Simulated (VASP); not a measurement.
# YSb (Fm-3m) in VASP: relaxation of cell and atoms with r2SCAN

Aim: the relaxation of cell and atoms of YSb with r2SCAN.

All numbers are computed with VASP 6.6.1; they aren't measurements. Logs are shortened: lines on timing, memory, paths and dates and some standing lists are left out, and cuts for length are marked.

## (1) The cell of the first run

Symmetry: Fm-3m, No. 225, cubic system. The conventional cell has a = 6.190 Å, b = 6.190 Å, c = 6.190 Å, α = 90.00°, β = 90.00°, γ = 90.00°. Y (site symmetry m-3m) has 6 Sb at 3.10 Å within 4.1 Å. Within 4.1 Å of Sb (site symmetry m-3m) lie 6 Y at 3.10 Å.

## (2) Relaxation of cell and atoms, r2SCAN

File POSCAR:

```
YSb
1.0
    0.0000000000      3.0950000000      3.0950000000
    3.0950000000      0.0000000000      3.0950000000
    3.0950000000      3.0950000000      0.0000000000
Y Sb
1 1
Direct
    0.5000000000      0.5000000000      0.5000000000
    0.0000000000      0.0000000000      0.0000000000
```

File INCAR.step1:

```
SYSTEM = YSb
  ALGO = Normal
  EDIFF = 1E-4
  ENCUT = 600
  GGA = PE
  ISMEAR = 0
  LASPH = .TRUE.
  LCHARG = .FALSE.
  LREAL = .FALSE.
  LWAVE = .TRUE.
  NELM = 100
  PREC = Accurate
  SIGMA = 0.1
```

File INCAR.step2:

```
SYSTEM = YSb
  ALGO = Normal
  EDIFF = 1E-7
  EDIFFG = -0.005
  ENCUT = 600
  IBRION = 2
  ISIF = 3
  ISMEAR = 0
  ISTART = 1
  LASPH = .TRUE.
  LCHARG = .FALSE.
  LMIXTAU = .TRUE.
  LREAL = .FALSE.
  LWAVE = .FALSE.
  METAGGA = R2SCAN
  NELM = 100
  NSW = 100
  PREC = Accurate
  SIGMA = 0.1
```

File KPOINTS:

```
k-points
0
G
  12 12 12
  0 0 0
```

Potentials or basis: VASP PAW PBE potentials, release 64 (Y_sv, Sb).

Started as:

```bash
cat potpaw_PBE.64/Y_sv/POTCAR potpaw_PBE.64/Sb/POTCAR > POTCAR
cp INCAR.step1 INCAR
mpirun -np 1 vasp_std > vasp.out
cp INCAR.step2 INCAR
mpirun -np 1 vasp_std > vasp.out
```

OUTCAR:

```text
SYSTEM = YSb
   EDIFF = 1E-7
   EDIFFG = -0.005
   ENCUT = 600
   IBRION = 2
   ISIF = 3
   ISMEAR = 0
   ISTART = 1
   LASPH = .TRUE.
   LREAL = .FALSE.
   METAGGA = R2SCAN
   NELM = 100
   NSW = 100
   PREC = Accurate

 ion  position               nearest neighbor table
   1  0.500  0.500  0.500-   2 3.10   2 3.10   2 3.10   2 3.10   2 3.10   2 3.10
   2  0.000  0.000  0.000-   1 3.10   1 3.10   1 3.10   1 3.10   1 3.10   1 3.10

  LATTYP: Found a face centered cubic cell.
 ALAT       =     6.1900000000

  Lattice vectors:

 A1 = (   0.0000000000,   3.0950000000,   3.0950000000)
 A2 = (   3.0950000000,   0.0000000000,   3.0950000000)
 A3 = (   3.0950000000,   3.0950000000,   0.0000000000)

Analysis of symmetry for initial positions (statically):
=====================================================================
 Subroutine PRICEL returns:
 Original cell was already a primitive cell.

 Routine SETGRP: Setting up the symmetry group for a
 face centered cubic supercell.

 Subroutine GETGRP returns: Found 48 space group operations
 (whereof 48 operations were pure point group operations)
 out of a pool of 48 trial point group operations.

The static configuration has the point symmetry O_h .

Analysis of symmetry for dynamics (positions and initial velocities):
=====================================================================
 Subroutine PRICEL returns:
 Original cell was already a primitive cell.

 Routine SETGRP: Setting up the symmetry group for a
 face centered cubic supercell.

 Subroutine GETGRP returns: Found 48 space group operations
 (whereof 48 operations were pure point group operations)
 out of a pool of 48 trial point group operations.

The dynamic configuration has the point symmetry O_h .

 Subroutine INISYM returns: Found 48 space group operations
 (whereof 48 operations are pure point group operations),
 and found     1 'primitive' translations

----------------------------------------------------------------------------------------

                                     Primitive cell

  volume of cell :      59.2942

  direct lattice vectors                    reciprocal lattice vectors
     0.000000000  3.095000000  3.095000000    -0.161550889  0.161550889  0.161550889
     3.095000000  0.000000000  3.095000000     0.161550889 -0.161550889  0.161550889
     3.095000000  3.095000000  0.000000000     0.161550889  0.161550889 -0.161550889

  length of vectors
     4.376990976  4.376990976  4.376990976     0.279814347  0.279814347  0.279814347

  position of ions in fractional coordinates (direct lattice)
[... 96 lines left out ...]
   IALGO  =     38    algorithm
   IMIX   =      4    mixing-type and parameters
     AMIX     =   0.40;   BMIX     =  1.00
     AMIX_MAG =   1.60;   BMIX_MAG =  1.00
  volume/ion in A,a.u.               =      29.65       200.07
  Fermi-wavevector in a.u.,A,eV,Ry     =   1.057899  1.999139 15.226962  1.119150
  Thomas-Fermi vector in A             =   2.193189
   LORBIT       =      0    0 simple, 1 ext, 2 COOP (PROOUT), +10 PAW based schemes
   METAGGA = R2SCAN    functional components
   LHFCALC =     F    Hartree Fock is set to
   AEXX    =    0.0000 exact exchange contribution
   IVDW    =     0    specifies the selected vdW correction
   LEPSILON=     F    determine dielectric tensor
   LRPA    =     F    only Hartree local field effects (RPA)
 conjugate gradient relaxation of ions
 non-spin polarized calculation
 Gauss-broadening in eV      SIGMA  =   0.10
  energy-cutoff  :      600.00
  volume of cell :       59.29
 maximum number of plane-waves:      2006
   NGX = 17   NGY = 17   NGZ = 17

--------------------------------------- Ionic step        1  -------------------------------------------

 number of electron      15.9999999 magnetization

 Free energy of the ion-electron system (eV)
  ---------------------------------------------------
  ext. energy  EPLUGINS =         0.00000000
  ---------------------------------------------------
  free energy    TOTEN  =       -48.79151882 eV

  energy without entropy =      -48.78989524  energy(sigma->0) =      -48.79070703

------------------------ aborting loop because EDIFF is reached ----------------------------------------

  FORCE on cell =-STRESS in cart. coord.  units (eV):
  Direction    XX          YY          ZZ          XY          YZ          ZX
  --------------------------------------------------------------------------------------
  -------------------------------------------------------------------------------------
  Total        0.2479182      0.2479182      0.2479182      0.0000000     -0.0000000     -0.0000000
  in kB        6.6989557      6.6989557      6.6989557      0.0000000     -0.0000000     -0.0000000
  external PRESSURE =       6.6989557 kB  Pullay stress =       0.0000000 kB
[... 59 lines left out ...]
--------------------------------------- Ionic step        3  -------------------------------------------

 number of electron      15.9999999 magnetization

 Free energy of the ion-electron system (eV)
  ---------------------------------------------------
  ext. energy  EPLUGINS =         0.00000000
  ---------------------------------------------------
  free energy    TOTEN  =       -48.79277791 eV

  energy without entropy =      -48.79115088  energy(sigma->0) =      -48.79196439

 E-fermi :   5.1715     XC(G=0): -10.1008

 val. band max:        5.1697855063   @ k =   0.0833   0.0000   0.0000
 cond. band min:       5.2161877586   @ k =   0.5000   0.4167   0.0000
 fundamental gap:      0.0464022523
 Fermi energy:         5.1714879603

 k-point     1 :       0.0000    0.0000    0.0000
  band No.  band energies     occupation
      1     -39.4676      2.00000
      2     -18.7594      2.00000
      3     -18.7594      2.00000
      4     -18.7594      2.00000
      5      -5.1978      2.00000
      6       5.6665      0.00000
      7       5.6665      0.00000
      8       5.6665      0.00000
      9       6.3646      0.00000
     10       6.3646      0.00000
     11       6.3646      0.00000
     12       6.8522      0.00000
[... 331 lines left out ...]
 k-point    24 :      -0.4167    0.1667    0.0000
  band No.  band energies     occupation
      1     -39.4620      2.00000
      2     -18.8480      2.00000
      3     -18.7818      2.00000
      4     -18.7673      2.00000
      5      -3.7382      2.00000
      6       1.0842      2.00000
      7       2.8975      2.00000
      8       3.2104      2.00000
      9       7.7944      0.00000
     10       8.1117      0.00000
     11       8.1847      0.00000
     12       9.7819      0.00000

 [... further k-points ...]
[... 5 lines left out ...]
  --------------------------------------------------------------------------------------
  -------------------------------------------------------------------------------------
  Total        0.0024790      0.0024790      0.0024790      0.0000000     -0.0000000      0.0000000
  in kB        0.0663001      0.0663001      0.0663001      0.0000000     -0.0000000      0.0000000
  external PRESSURE =       0.0663001 kB  Pullay stress =       0.0000000 kB
[... 17 lines left out ...]
  FREE ENERGIE OF THE ION-ELECTRON SYSTEM (eV)
  ---------------------------------------------------
  free  energy   TOTEN  =       -48.7927779082 eV

  energy  without entropy=      -48.7911508797  energy(sigma->0) =      -48.79196439

 reached required accuracy - stopping structural energy minimisation
```

It took 8.2 min on 1 thread of Intel Xeon Platinum 8488C (Sapphire Rapids), shared host; peak memory 0.29 GiB.

Results:

- Free energy: -48.7928 eV
- Relaxed volume: 29.95 Å³/atom
- Relaxed cell: a = 4.392 Å, b = 4.392 Å, c = 4.392 Å, α = 60.00°, β = 60.00°, γ = 60.00°
- Space group after relaxing (to 0.1 Å): Fm-3m (No. 225)
- Energy gained by relaxing: 0.6 meV/atom
- Ionic steps: 3
- Pressure after relaxing: 0.0 GPa
- Band gap on the k mesh: zero (bands 8 and 9 overlap by 0.85 eV)

Step by step:
| step | energy change (eV) | largest force (eV/Å) | pressure (GPa) | volume (Å³) |
| --- | --- | --- | --- | --- |
| 1 | 0.0000 | 0.0000 | 0.67 | 59.29 |
| 2 | -0.0006 | 0.0000 | -0.47 | 60.36 |
| 3 | -0.0013 | 0.0000 | 0.01 | 59.91 |

Final structure:
```yaml
crystal:
  lattice:
    - [0.00000, 3.10560, 3.10560]
    - [3.10560, 0.00000, 3.10560]
    - [3.10560, 3.10560, 0.00000]
  atoms:
    - { symbol: Y, position: [0.50000, 0.50000, 0.50000] }
    - { symbol: Sb, position: [0.00000, 0.00000, 0.00000] }
```

Caveat: the PAW data sets were made with another functional, which shifts forces and pressure a little; spin-orbit coupling is left out, which moves the levels of the heavy elements. Zero-point motion and thermal expansion aren't in these numbers.

The gap in the log of VASP goes by the Fermi energy; the results here count the filled bands.